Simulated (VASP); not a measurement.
# CuI (F-43m) in VASP: single point with HSE06

Aim: the single point of CuI with HSE06.

All numbers are computed with VASP 6.6.1; they aren't measurements. Logs are shortened: lines on timing, memory, paths and dates and some standing lists are left out, and cuts for length are marked.

## Step 1: The cell of the first run

The structure is cubic, space group F-43m (No. 216). Conventional cell: a = 6.063 Å, b = 6.063 Å, c = 6.063 Å, α = 90.00°, β = 90.00°, γ = 90.00°. I (site symmetry -43m) has 4 Cu at 2.63 Å within 3.5 Å. Within 3.5 Å of Cu (site symmetry -43m) lie 4 I at 2.63 Å.

## Step 2: Single point, HSE06

Contents of POSCAR:

```
CuI
1.0
    0.0000000000      3.0315000000      3.0315000000
    3.0315000000      0.0000000000      3.0315000000
    3.0315000000      3.0315000000      0.0000000000
I Cu
1 1
Direct
    0.0000000000      0.0000000000      0.0000000000
    0.7500000000      0.7500000000      0.7500000000
```

Contents of INCAR.step1:

```
SYSTEM = CuI
  PREC = Accurate
  ENCUT = 520
  EDIFF = 1E-5
  ISMEAR = 0
  SIGMA = 0.01
  LREAL = .FALSE.
  LASPH = .TRUE.
  NELM = 60
  ALGO = Normal
  ISIF = 2
  LWAVE = .TRUE.
  LCHARG = .FALSE.
  GGA = PE
  NBANDS = 16
  LUSENCCL = .FALSE.
```

Contents of INCAR.step2:

```
SYSTEM = CuI
  PREC = Accurate
  ENCUT = 520
  EDIFF = 1E-7
  ISMEAR = 0
  SIGMA = 0.01
  LREAL = .FALSE.
  LASPH = .TRUE.
  NELM = 60
  ALGO = Normal
  ISIF = 2
  LWAVE = .FALSE.
  LCHARG = .FALSE.
  GGA = PE
  LHFCALC = .TRUE.
  HFSCREEN = 0.2079
  PRECFOCK = Normal
  ISTART = 1
  NBANDS = 16
  LUSENCCL = .FALSE.
```

Contents of KPOINTS:

```
regular mesh
0
G
  5 5 5
  0 0 0
```

Potentials or basis: VASP PAW PBE potentials, release 64 (I, Cu).

Command:

```console
$ cat potpaw_PBE.64/I/POTCAR potpaw_PBE.64/Cu/POTCAR > POTCAR
$ cp INCAR.step1 INCAR
$ mpirun -np 1 vasp_std > vasp.out
$ cp INCAR.step2 INCAR
$ mpirun -np 1 vasp_std > vasp.out
```

OUTCAR:

```text
SYSTEM = CuI
   PREC = Accurate
   ENCUT = 520
   EDIFF = 1E-7
   ISMEAR = 0
   LREAL = .FALSE.
   LASPH = .TRUE.
   NELM = 60
   ISIF = 2
   GGA = PE
   LHFCALC = .TRUE.
   HFSCREEN = 0.2079
   PRECFOCK = Normal
   ISTART = 1

 ion  position               nearest neighbor table
   1  0.000  0.000  0.000-   2 2.63   2 2.63   2 2.63   2 2.63
   2  0.750  0.750  0.750-   1 2.63   1 2.63   1 2.63   1 2.63

  LATTYP: Found a face centered cubic cell.
 ALAT       =     6.0630000000

  Lattice vectors:

 A1 = (   0.0000000000,   3.0315000000,   3.0315000000)
 A2 = (   3.0315000000,   0.0000000000,   3.0315000000)
 A3 = (   3.0315000000,   3.0315000000,   0.0000000000)

Analysis of symmetry for initial positions (statically):
=====================================================================
 Subroutine PRICEL returns:
 Original cell was already a primitive cell.

 Routine SETGRP: Setting up the symmetry group for a
 face centered cubic supercell.

 Subroutine GETGRP returns: Found 24 space group operations
 (whereof 24 operations were pure point group operations)
 out of a pool of 48 trial point group operations.

The static configuration has the point symmetry T_d .

Analysis of symmetry for dynamics (positions and initial velocities):
=====================================================================
 Subroutine PRICEL returns:
 Original cell was already a primitive cell.

 Routine SETGRP: Setting up the symmetry group for a
 face centered cubic supercell.

 Subroutine GETGRP returns: Found 24 space group operations
 (whereof 24 operations were pure point group operations)
 out of a pool of 48 trial point group operations.

The dynamic configuration has the point symmetry T_d .

 Subroutine INISYM returns: Found 24 space group operations
 (whereof 24 operations are pure point group operations),
 and found     1 'primitive' translations

----------------------------------------------------------------------------------------

                                     Primitive cell

  volume of cell :      55.7189

  direct lattice vectors                    reciprocal lattice vectors
     0.000000000  3.031500000  3.031500000    -0.164934851  0.164934851  0.164934851
     3.031500000  0.000000000  3.031500000     0.164934851 -0.164934851  0.164934851
     3.031500000  3.031500000  0.000000000     0.164934851  0.164934851 -0.164934851

  length of vectors
     4.287188414  4.287188414  4.287188414     0.285675541  0.285675541  0.285675541

  position of ions in fractional coordinates (direct lattice)
     0.000000000  0.000000000  0.000000000
     0.750000000  0.750000000  0.750000000

  ion indices of the primitive-cell ions
   primitive index   ion index
                 1           1
                 2           2

----------------------------------------------------------------------------------------

 KPOINTS: regular mesh

Automatic generation of k-mesh.
 Grid dimensions read from file:
 generate k-points for:    5    5    5

 Generating k-lattice:

  Cartesian coordinates                     Fractional coordinates (reciprocal lattice)
    -0.032986970  0.032986970  0.032986970     0.200000000  0.000000000  0.000000000
     0.032986970 -0.032986970  0.032986970     0.000000000  0.200000000  0.000000000
     0.032986970  0.032986970 -0.032986970     0.000000000  0.000000000  0.200000000

  Length of vectors
     0.057135108  0.057135108  0.057135108

  Shift w.r.t. Gamma in fractional coordinates (k-lattice)
     0.000000000  0.000000000  0.000000000

 Subroutine IBZKPT returns following result:
 ===========================================

 Found     10 irreducible k-points:

 Following reciprocal coordinates:
            Coordinates               Weight
  0.000000  0.000000  0.000000      1.000000
  0.200000  0.000000  0.000000      8.000000
  0.400000  0.000000  0.000000      8.000000
  0.200000  0.200000  0.000000      6.000000
  0.400000  0.200000  0.000000     24.000000
 -0.400000  0.200000  0.000000     24.000000
 -0.200000  0.200000  0.000000     12.000000
  0.400000  0.400000  0.000000      6.000000
 -0.400000  0.400000  0.000000     12.000000
 -0.400000  0.400000  0.200000     24.000000
   k-points           NKPTS =     10   k-points in BZ     NKDIM =    125   number of bands    NBANDS=     16
   number of dos      NEDOS =    301   number of ions     NIONS =      2
   total plane-waves  NPLWV =  32768
   dimension x,y,z NGX =    32 NGY =   32 NGZ =   32
   dimension x,y,z NGXF=    64 NGYF=   64 NGZF=   64
   ions per type =               1   1
   NGX,Y,Z   is equivalent  to a cutoff of  12.41, 12.41, 12.41 a.u.
   NGXF,Y,Z  is equivalent  to a cutoff of  24.82, 24.82, 24.82 a.u.
 SYSTEM =  CuI
   PREC   = accura    normal or accurate (medium, high low for compatibility)
   ISTART =      1    job   : 0-new  1-cont  2-samecut
   ICHARG =      0    charge: 1-file 2-atom 10-const
   ISPIN  =      1    spin polarized calculation?
   LNONCOLLINEAR =      F non collinear calculations
   LSORBIT =      F    spin-orbit coupling
   LASPH  =      T    aspherical Exc in radial PAW
   ENCUT  =  520.0 eV  38.22 Ry    6.18 a.u.   7.97  7.97  7.97*2*pi/ulx,y,z
   NELM   =     60;   NELMIN=  2; NELMDL=  0     # of ELM steps
   EDIFF  = 0.1E-06   stopping-criterion for ELM
   LREAL  =      F    real-space projection
   EDIFFG = 0.1E-05   stopping-criterion for IOM
   NSW    =      0    number of steps for IOM
   IBRION =     -1    ionic relax: 0-MD 1-quasi-New 2-CG
   NFREE  =      0    steps in history (QN), initial steepest desc. (CG)
   ISIF   =      2    stress and relaxation
   ISYM   =      3    0-nonsym 1-usesym 2-fastsym
   POTIM  = 0.5000    time-step for ionic-motion
   TEBEG  =    0.0;   TEEND  =   0.0 temperature during run
   PSTRESS=    0.0 pullay stress
   NELECT =      18.0000    total number of electrons
   NUPDOWN=      -1.0000    fix difference up-down
   EMIN   =  10.00;   EMAX   =-10.00  energy-range for DOS
   EFERMI =   0.00;   METHOD = LEGACY
   ISMEAR =     0;   SIGMA  =   0.01  broadening in eV -4-tet -1-fermi 0-gaus
   EFERMI_NEDOS =   21; number of points for ismear=-14 and -15
   IALGO  =     38    algorithm
   IMIX   =      1    mixing-type and parameters
     AMIX     =   0.40;   BMIX     =  1.00
     AMIX_MAG =   1.60;   BMIX_MAG =  1.00
  volume/ion in A,a.u.               =      27.86       188.00
  Fermi-wavevector in a.u.,A,eV,Ry     =   1.123306  2.122741 17.168055  1.261816
  Thomas-Fermi vector in A             =   2.259971
   LORBIT       =      0    0 simple, 1 ext, 2 COOP (PROOUT), +10 PAW based schemes
   GGA     = PE    functional components
   LHFCALC =     T    Hartree Fock is set to
   PRECFOCK=normal    Normal, Fast or Accurate (Low or Medium for compatibility)
   ENCUT4O =  -1.0   cutoff for four orbital integrals eV
   NKREDX  =     1    reduce k-point grid by
   NKREDY  =     1    reduce k-point grid by
   NKREDZ  =     1    reduce k-point grid by
   AEXX    =    0.2500 exact exchange contribution
   HFSCREEN=    0.2079 screening length (either q_TF or 0.3 A-1)
   HFSCREENC=   0.2079 screening length for correlation (either q_TF or 0.3 A-1)
   ENCUTFOCK=  -1.0 apply spherical cutoff to Coloumb kernel
   IVDW    =     0    specifies the selected vdW correction
   LEPSILON=     F    determine dielectric tensor
   LRPA    =     F    only Hartree local field effects (RPA)
 non-spin polarized calculation
 Gauss-broadening in eV      SIGMA  =   0.01
  energy-cutoff  :      520.00
  volume of cell :       55.72
 maximum number of plane-waves:      1524
  NGX = 24; NGY = 24; NGZ = 24

 number of electron      18.0000015 magnetization

 Free energy of the ion-electron system (eV)
  ---------------------------------------------------
  ext. energy  EPLUGINS =         0.00000000
  ---------------------------------------------------
  free energy    TOTEN  =        -6.45508523 eV

  energy without entropy =       -6.45508523  energy(sigma->0) =       -6.45508523

 E-fermi :   3.5785     XC(G=0):  -7.4147

 val. band max:        3.4762940948   @ k =   0.0000   0.0000   0.0000
 cond. band min:       6.0581098038   @ k =   0.0000   0.0000   0.0000
 fundamental gap:      2.5818157091
 Fermi energy:         3.5784772736

 k-point     1 :       0.0000    0.0000    0.0000
  band No.  band energies     occupation
      1     -11.2656      2.00000
      2      -0.5081      2.00000
      3      -0.5081      2.00000
      4      -0.5081      2.00000
      5       0.9963      2.00000
      6       0.9963      2.00000
[... 8 lines left out ...]
     15      14.5726      0.00000
     16      14.5726      0.00000

 k-point     2 :       0.2000    0.0000    0.0000
  band No.  band energies     occupation
      1     -11.0715      2.00000
      2      -0.9751      2.00000
      3      -0.4670      2.00000
      4      -0.4670      2.00000
      5       0.9867      2.00000
      6       0.9867      2.00000
[... 8 lines left out ...]
     15      13.5998      0.00000
     16      14.1428      0.00000

 k-point     3 :       0.4000    0.0000    0.0000
  band No.  band energies     occupation
      1     -10.7187      2.00000
      2      -1.8847      2.00000
      3      -0.4098      2.00000
      4      -0.4098      2.00000
      5       1.0093      2.00000
      6       1.0093      2.00000
[... 8 lines left out ...]
     15      14.9727      0.00000
     16      14.9727      0.00000

 k-point     4 :       0.2000    0.2000    0.0000
  band No.  band energies     occupation
      1     -11.0066      2.00000
      2      -1.0463      2.00000
      3      -0.4643      2.00000
      4      -0.4643      2.00000
      5       0.9324      2.00000
      6       1.0239      2.00000
[... 8 lines left out ...]
     15      14.9873      0.00000
     16      15.9105      0.00000
[... 58 lines left out ...]
 k-point     8 :       0.4000    0.4000    0.0000
  band No.  band energies     occupation
      1     -10.5341      2.00000
      2      -1.9322      2.00000
      3      -0.3377      2.00000
      4      -0.3377      2.00000
      5       0.9236      2.00000
      6       1.0687      2.00000
[... 8 lines left out ...]
     15      16.0378      0.00000
     16      18.3682      0.00000

 k-point     9 :      -0.4000    0.4000    0.0000
  band No.  band energies     occupation
      1     -10.4506      2.00000
      2      -1.8437      2.00000
      3      -0.7129      2.00000
      4      -0.3175      2.00000
      5       0.9135      2.00000
      6       1.0315      2.00000
[... 8 lines left out ...]
     15      15.4998      0.00000
     16      18.1590      0.00000

 k-point    10 :      -0.4000    0.4000    0.2000
  band No.  band energies     occupation
      1     -10.4983      2.00000
      2      -1.6241      2.00000
      3      -0.9237      2.00000
      4      -0.3431      2.00000
      5       0.9461      2.00000
      6       0.9839      2.00000
[... 8 lines left out ...]
     15      15.7238      0.00000
     16      18.1105      0.00000

------------------------ aborting loop because EDIFF is reached ----------------------------------------

  FORCE on cell =-STRESS in cart. coord.  units (eV):
  Direction    XX          YY          ZZ          XY          YZ          ZX
  --------------------------------------------------------------------------------------
  -------------------------------------------------------------------------------------
  Total        0.1722803      0.1722803      0.1722803      0.0000000     -0.0000000     -0.0000000
  in kB        4.9538559      4.9538559      4.9538559      0.0000000     -0.0000000     -0.0000000
  external PRESSURE =       4.9538559 kB  Pullay stress =       0.0000000 kB

 VOLUME and BASIS-vectors are now :
 -----------------------------------------------------------------------------
  energy-cutoff  :      520.00
  volume of cell :       55.72
      direct lattice vectors                 reciprocal lattice vectors
     0.000000000  3.031500000  3.031500000    -0.164934851  0.164934851  0.164934851
     3.031500000  0.000000000  3.031500000     0.164934851 -0.164934851  0.164934851
     3.031500000  3.031500000  0.000000000     0.164934851  0.164934851 -0.164934851

 POSITION                                       TOTAL-FORCE (eV/Angst)
 -----------------------------------------------------------------------------------
      0.00000      0.00000      0.00000         0.000000     -0.000000     -0.000000
      4.54725      4.54725      4.54725        -0.000000      0.000000      0.000000
 -----------------------------------------------------------------------------------
    total drift:                               -0.000064     -0.000077     -0.000042

  FREE ENERGIE OF THE ION-ELECTRON SYSTEM (eV)
  ---------------------------------------------------
  free  energy   TOTEN  =        -6.4550852254 eV

  energy  without entropy=       -6.4550852254  energy(sigma->0) =       -6.45508523
```

Run time: 13 min. Hardware: 1 × NVIDIA H100 80GB with 1 thread of AMD EPYC 7R13 (Zen 3), shared host; peak memory 1.2 GiB.

Results:

```
Free energy            : -6.4551 eV
Pressure               : 0.5 GPa
Band gap on the k mesh : 2.58 eV
```

Caveat: the PAW data sets were made with another functional, which shifts forces and pressure a little; spin-orbit coupling is left out, which moves the levels of the heavy elements.
